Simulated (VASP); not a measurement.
# CaI2 (CaI2 (P-3m1)) (P-3m1) in VASP: notebook

CaI2 (CaI2 (P-3m1)) is run at these levels: PBEsol; tasks: single point, relaxation of the atoms.

Everything below comes from runs of VASP 6.6.1. Logs are shortened: lines on timing, memory, paths and dates and some standing lists are left out, and cuts for length are marked.

## (1) The cell of the first run

Symmetry: P-3m1, No. 164, trigonal system. The conventional cell has a = 4.427 Å, b = 4.427 Å, c = 7.144 Å, α = 90.00°, β = 90.00°, γ = 120.00°. Within 4.1 Å of Ca (site symmetry -3m) lie 6 I at 3.11 Å. I (site symmetry 3m) has 3 Ca at 3.11 Å within 4.1 Å.

## (2) Single point, PBEsol

Input file INCAR:

```
SYSTEM = CaI2
PREC = Accurate ; ENCUT = 520
EDIFF = 1E-6 ; ISMEAR = 0
SIGMA = 0.01 ; LREAL = .FALSE.
LASPH = .TRUE. ; NELM = 80
ALGO = Normal ; ISIF = 2
LWAVE = .FALSE. ; LCHARG = .FALSE.
GGA = PS ; NBANDS = 19
```

Input file KPOINTS:

```
regular mesh
0
G
  3 3 2
  0 0 0
```

Input file POSCAR:

```
CaI2
1.0
    4.4265097185      0.0000000265      0.0000000000
   -2.2132548822      3.8334698530      0.0000000000
    0.0000000000      0.0000000000      7.1442921700
Ca I
1 2
Direct
    0.0000000000      0.0000000000      0.0000000000
    0.3333333333      0.6666666667      0.2471200000
    0.6666666667      0.3333333333      0.7528800000
```

Potentials or basis: VASP PAW PBE potentials, release 64 (Ca_sv, I).

Launch:

```bash
$ cat potpaw_PBE.64/Ca_sv/POTCAR potpaw_PBE.64/I/POTCAR > POTCAR
$ mpirun -np 1 vasp_std > vasp.out
```

OUTCAR:

```text
SYSTEM = CaI2
   PREC = Accurate
   ENCUT = 520
   EDIFF = 1E-6
   ISMEAR = 0
   LREAL = .FALSE.
   LASPH = .TRUE.
   NELM = 80
   ISIF = 2
   GGA = PS

 ion  position               nearest neighbor table
   1  0.000  0.000  0.000-   2 3.11   3 3.11   2 3.11   3 3.11   3 3.11   2 3.11
   2  0.333  0.667  0.247-   1 3.11   1 3.11   1 3.11
   3  0.667  0.333  0.753-   1 3.11   1 3.11   1 3.11

  LATTYP: Found a hexagonal cell.
 ALAT       =     4.4265097185
 C/A-ratio  =     1.6139786478

  Lattice vectors:

 A1 = (   4.4265097185,   0.0000000265,   0.0000000000)
 A2 = (  -2.2132548822,   3.8334698530,   0.0000000000)
 A3 = (   0.0000000000,   0.0000000000,   7.1442921700)

Analysis of symmetry for initial positions (statically):
=====================================================================
 Subroutine PRICEL returns:
 Original cell was already a primitive cell.

 Routine SETGRP: Setting up the symmetry group for a
 hexagonal supercell.

 Subroutine GETGRP returns: Found 12 space group operations
 (whereof 12 operations were pure point group operations)
 out of a pool of 24 trial point group operations.

The static configuration has the point symmetry D_3d.

Analysis of symmetry for dynamics (positions and initial velocities):
=====================================================================
 Subroutine PRICEL returns:
 Original cell was already a primitive cell.

 Routine SETGRP: Setting up the symmetry group for a
 hexagonal supercell.

 Subroutine GETGRP returns: Found 12 space group operations
 (whereof 12 operations were pure point group operations)
 out of a pool of 24 trial point group operations.

The dynamic configuration has the point symmetry D_3d.

 Subroutine INISYM returns: Found 12 space group operations
 (whereof 12 operations are pure point group operations),
 and found     1 'primitive' translations

----------------------------------------------------------------------------------------

                                     Primitive cell

  volume of cell :     121.2307

  direct lattice vectors                    reciprocal lattice vectors
     4.426509719  0.000000026  0.000000000     0.225911623  0.130430138  0.000000000
    -2.213254882  3.833469853  0.000000000    -0.000000002  0.260860274  0.000000000
     0.000000000  0.000000000  7.144292170     0.000000000  0.000000000  0.139971879

  length of vectors
     4.426509719  4.426509718  7.144292170     0.260860274  0.260860274  0.139971879

  position of ions in fractional coordinates (direct lattice)
     0.000000000  0.000000000  0.000000000
     0.333333333  0.666666667  0.247120000
     0.666666667  0.333333333  0.752880000

  ion indices of the primitive-cell ions
   primitive index   ion index
                 1           1
                 2           2
                 3           3

----------------------------------------------------------------------------------------

 KPOINTS: regular mesh

Automatic generation of k-mesh.
 Grid dimensions read from file:
 generate k-points for:    3    3    2

 Generating k-lattice:

  Cartesian coordinates                     Fractional coordinates (reciprocal lattice)
     0.075303874  0.043476713  0.000000000     0.333333333  0.000000000  0.000000000
    -0.000000001  0.086953425  0.000000000     0.000000000  0.333333333  0.000000000
     0.000000000  0.000000000  0.069985940     0.000000000  0.000000000  0.500000000

  Length of vectors
     0.086953425  0.086953425  0.069985940

  Shift w.r.t. Gamma in fractional coordinates (k-lattice)
     0.000000000  0.000000000  0.000000000

 Subroutine IBZKPT returns following result:
 ===========================================

 Found      6 irreducible k-points:

 Following reciprocal coordinates:
            Coordinates               Weight
  0.000000  0.000000  0.000000      1.000000
  0.333333 -0.000000  0.000000      6.000000
  0.333333  0.333333  0.000000      2.000000
  0.000000  0.000000  0.500000      1.000000
  0.333333 -0.000000  0.500000      6.000000
  0.333333  0.333333  0.500000      2.000000
   k-points           NKPTS =      6   k-points in BZ     NKDIM =      6   number of bands    NBANDS=     19
   number of dos      NEDOS =    301   number of ions     NIONS =      3
   total plane-waves  NPLWV =  69984
   dimension x,y,z NGX =    36 NGY =   36 NGZ =   54
   dimension x,y,z NGXF=    72 NGYF=   72 NGZF=  108
   ions per type =               1   2
   NGX,Y,Z   is equivalent  to a cutoff of  13.52, 13.52, 12.57 a.u.
   NGXF,Y,Z  is equivalent  to a cutoff of  27.04, 27.04, 25.13 a.u.
 SYSTEM =  CaI2
   PREC   = accura    normal or accurate (medium, high low for compatibility)
   ISTART =      0    job   : 0-new  1-cont  2-samecut
   ICHARG =      2    charge: 1-file 2-atom 10-const
   ISPIN  =      1    spin polarized calculation?
   LNONCOLLINEAR =      F non collinear calculations
   LSORBIT =      F    spin-orbit coupling
   LASPH  =      T    aspherical Exc in radial PAW
   ENCUT  =  520.0 eV  38.22 Ry    6.18 a.u.   8.23  8.23 13.28*2*pi/ulx,y,z
   NELM   =     80;   NELMIN=  2; NELMDL= -5     # of ELM steps
   EDIFF  = 0.1E-05   stopping-criterion for ELM
   LREAL  =      F    real-space projection
   EDIFFG = 0.1E-04   stopping-criterion for IOM
   NSW    =      0    number of steps for IOM
   IBRION =     -1    ionic relax: 0-MD 1-quasi-New 2-CG
   NFREE  =      0    steps in history (QN), initial steepest desc. (CG)
   ISIF   =      2    stress and relaxation
   ISYM   =      2    0-nonsym 1-usesym 2-fastsym
   POTIM  = 0.5000    time-step for ionic-motion
   TEBEG  =    0.0;   TEEND  =   0.0 temperature during run
   PSTRESS=    0.0 pullay stress
   NELECT =      24.0000    total number of electrons
   NUPDOWN=      -1.0000    fix difference up-down
   EMIN   =  10.00;   EMAX   =-10.00  energy-range for DOS
   EFERMI =   0.00;   METHOD = LEGACY
   ISMEAR =     0;   SIGMA  =   0.01  broadening in eV -4-tet -1-fermi 0-gaus
   EFERMI_NEDOS =   21; number of points for ismear=-14 and -15
   IALGO  =     38    algorithm
   IMIX   =      4    mixing-type and parameters
     AMIX     =   0.40;   BMIX     =  1.00
     AMIX_MAG =   1.60;   BMIX_MAG =  1.00
  volume/ion in A,a.u.               =      40.41       272.70
  Fermi-wavevector in a.u.,A,eV,Ry     =   0.954130  1.803045 12.386263  0.910365
  Thomas-Fermi vector in A             =   2.082849
   LORBIT       =      0    0 simple, 1 ext, 2 COOP (PROOUT), +10 PAW based schemes
   GGA     = PS    functional components
   LHFCALC =     F    Hartree Fock is set to
   AEXX    =    0.0000 exact exchange contribution
   IVDW    =     0    specifies the selected vdW correction
   LEPSILON=     F    determine dielectric tensor
   LRPA    =     F    only Hartree local field effects (RPA)
 non-spin polarized calculation
 Gauss-broadening in eV      SIGMA  =   0.01
  energy-cutoff  :      520.00
  volume of cell :      121.23
 maximum number of plane-waves:      3285
 NGX is ok and might be reduce to    36
   NGX = 17   NGY = 17   NGZ = 27

 number of electron      23.9999995 magnetization

 Free energy of the ion-electron system (eV)
  ---------------------------------------------------
  ext. energy  EPLUGINS =         0.00000000
  ---------------------------------------------------
  free energy    TOTEN  =       -10.46258752 eV

  energy without entropy =      -10.46258752  energy(sigma->0) =      -10.46258752

 E-fermi :   1.3864     XC(G=0):  -7.9967

 val. band max:        1.3327294484   @ k =   0.0000   0.0000   0.0000
 cond. band min:       5.0294919784   @ k =   0.3333  -0.0000   0.0000
 fundamental gap:      3.6967625299
 Fermi energy:         1.3863642899

 k-point     1 :       0.0000    0.0000    0.0000
  band No.  band energies     occupation
      1     -38.1574      2.00000
      2     -19.2792      2.00000
      3     -19.2408      2.00000
      4     -19.2408      2.00000
      5     -10.1545      2.00000
      6      -9.6696      2.00000
[... 11 lines left out ...]
     18       6.8940      0.00000
     19       6.8940      0.00000

 k-point     2 :       0.3333   -0.0000    0.0000
  band No.  band energies     occupation
      1     -38.1558      2.00000
      2     -19.2788      2.00000
      3     -19.2672      2.00000
      4     -19.2481      2.00000
      5      -9.8445      2.00000
      6      -9.6388      2.00000
[... 11 lines left out ...]
     18       7.7339      0.00000
     19       7.8687      0.00000

 k-point     3 :       0.3333    0.3333    0.0000
  band No.  band energies     occupation
      1     -38.1550      2.00000
      2     -19.2741      2.00000
      3     -19.2741      2.00000
      4     -19.2624      2.00000
      5      -9.6493      2.00000
      6      -9.6493      2.00000
[... 11 lines left out ...]
     18       7.7542      0.00000
     19       9.4331      0.00000

 k-point     4 :       0.0000    0.0000    0.5000
  band No.  band energies     occupation
      1     -38.1574      2.00000
      2     -19.2793      2.00000
      3     -19.2408      2.00000
      4     -19.2408      2.00000
      5     -10.0280      2.00000
      6      -9.8175      2.00000
[... 11 lines left out ...]
     18       7.1036      0.00000
     19       7.3290      0.00000

 k-point     5 :       0.3333   -0.0000    0.5000
  band No.  band energies     occupation
      1     -38.1558      2.00000
      2     -19.2788      2.00000
      3     -19.2673      2.00000
      4     -19.2481      2.00000
      5      -9.7748      2.00000
      6      -9.7116      2.00000
[... 11 lines left out ...]
     18       7.3834      0.00000
     19       7.5219      0.00000

 k-point     6 :       0.3333    0.3333    0.5000
  band No.  band energies     occupation
      1     -38.1550      2.00000
      2     -19.2741      2.00000
      3     -19.2741      2.00000
      4     -19.2625      2.00000
      5      -9.6488      2.00000
      6      -9.6488      2.00000
[... 11 lines left out ...]
     18       8.4007      0.00000
     19       8.4012      0.00000

------------------------ aborting loop because EDIFF is reached ----------------------------------------

  FORCE on cell =-STRESS in cart. coord.  units (eV):
  Direction    XX          YY          ZZ          XY          YZ          ZX
  --------------------------------------------------------------------------------------
  -------------------------------------------------------------------------------------
  Total        0.3336992      0.3336992     -0.0454011     -0.0000000      0.0000000      0.0000000
  in kB        4.4101468      4.4101468     -0.6000180     -0.0000000      0.0000000      0.0000000
  external PRESSURE =       2.7400919 kB  Pullay stress =       0.0000000 kB

 VOLUME and BASIS-vectors are now :
 -----------------------------------------------------------------------------
  energy-cutoff  :      520.00
  volume of cell :      121.23
      direct lattice vectors                 reciprocal lattice vectors
     4.426509719  0.000000026  0.000000000     0.225911623  0.130430138  0.000000000
    -2.213254882  3.833469853  0.000000000    -0.000000002  0.260860274  0.000000000
     0.000000000  0.000000000  7.144292170     0.000000000  0.000000000  0.139971879

 POSITION                                       TOTAL-FORCE (eV/Angst)
 -----------------------------------------------------------------------------------
      0.00000      0.00000      0.00000         0.000000     -0.000000      0.000000
     -0.00000      2.55565      1.76550         0.000000     -0.000000     -0.002095
      2.21325      1.27782      5.37879        -0.000000      0.000000      0.002095
 -----------------------------------------------------------------------------------
    total drift:                               -0.000000     -0.000000     -0.000000

  FREE ENERGIE OF THE ION-ELECTRON SYSTEM (eV)
  ---------------------------------------------------
  free  energy   TOTEN  =       -10.4625875202 eV

  energy  without entropy=      -10.4625875202  energy(sigma->0) =      -10.46258752
```

It took 21 s on 1 thread of Intel Xeon Platinum 8488C (Sapphire Rapids), shared host; peak memory 0.24 GiB.

What came out:

- Free energy: -10.4626 eV
- Pressure: 0.3 GPa
- Band gap on the k mesh: 3.70 eV, indirect (least direct gap 4.22 eV)

Forces on the atoms (eV/Å):
```
Ca   0.000  0.000  0.000
I    0.000  0.000 -0.002
I    0.000  0.000  0.002
```

Stress tensor (GPa, compression positive):
```
 0.44  0.00  0.00
 0.00  0.44  0.00
 0.00  0.00 -0.06
```

Caveat: the k points lie up to 0.55 Å⁻¹ apart; the PAW data sets were made with another functional, which shifts forces and pressure a little; spin-orbit coupling is left out, which moves the levels of the heavy elements. A k mesh can miss the band edges.

## (3) Relaxation of the atoms, PBEsol

Input file INCAR:

```
SYSTEM = CaI2
PREC = Accurate
ENCUT = 520
EDIFF = 1E-6
ISMEAR = 0
SIGMA = 0.01
LREAL = .False.
LASPH = .True.
NELM = 80
ALGO = Normal
ISIF = 2
LWAVE = .False.
LCHARG = .False.
GGA = PS
IBRION = 2
NSW = 80
EDIFFG = -0.02
```

Input file KPOINTS:

```
regular mesh
0
Gamma
  3 3 2
  0 0 0
```

Input file POSCAR:

```
CaI2
1.0
    4.4265097200      0.0000000300      0.0000000000
   -2.2132548800      3.8334698500      0.0000000000
    0.0000000000      0.0000000000      7.1442921700
Ca I
1 2
Direct
    0.0000000000      0.0000000000      0.0000000000
    0.3333330000      0.6666670000      0.2471200000
    0.6666670000      0.3333330000      0.7528800000
```

Potentials or basis: VASP PAW PBE potentials, release 64 (Ca_sv, I).

Launch:

```bash
$ cat potpaw_PBE.64/Ca_sv/POTCAR potpaw_PBE.64/I/POTCAR > POTCAR
$ mpirun -np 1 vasp_std > vasp.out
```

Run time: 23 s. Hardware: 1 thread of Intel Xeon Platinum 8488C (Sapphire Rapids), shared host; peak memory 0.24 GiB.

The run converged. Its results:

```
Free energy             : -10.4626 eV
Pressure after relaxing : 0.3 GPa
Band gap on the k mesh  : 3.70 eV, indirect (least direct gap 4.22 eV)
```

Forces on the atoms (eV/Å):
```
Ca   0.000  0.000  0.000
I    0.000  0.000 -0.002
I    0.000  0.000  0.002
```

Stress tensor (GPa, compression positive):
```
 0.44  0.00  0.00
 0.00  0.44  0.00
 0.00  0.00 -0.06
```

Final structure:
```xyz
3
Lattice="4.4265 0.0000 0.0000 -2.2133 3.8335 0.0000 0.0000 0.0000 7.1443" Properties=species:S:1:pos:R:3 pbc="T T T"
Ca    0.0000    0.0000    0.0000
I     0.0000    2.5556    1.7655
I     2.2133    1.2778    5.3788
```

Levels at points of the mesh, in eV from the valence-band top:
```
           k point  band 10  band 11  band 12  band 13  band 14  band 15
(0.00, 0.00, 0.00)    -0.11    -0.11     0.00     4.22     4.46     4.46
(0.00, 0.00, 0.50)    -0.81    -0.21    -0.21     4.34     4.42     4.42
```

Caveat: the k points lie up to 0.55 Å⁻¹ apart; the relaxation stopped at its first step, so nothing moved; the PAW data sets were made with another functional, which shifts forces and pressure a little; spin-orbit coupling is left out, which moves the levels of the heavy elements. A k mesh can miss the band edges.
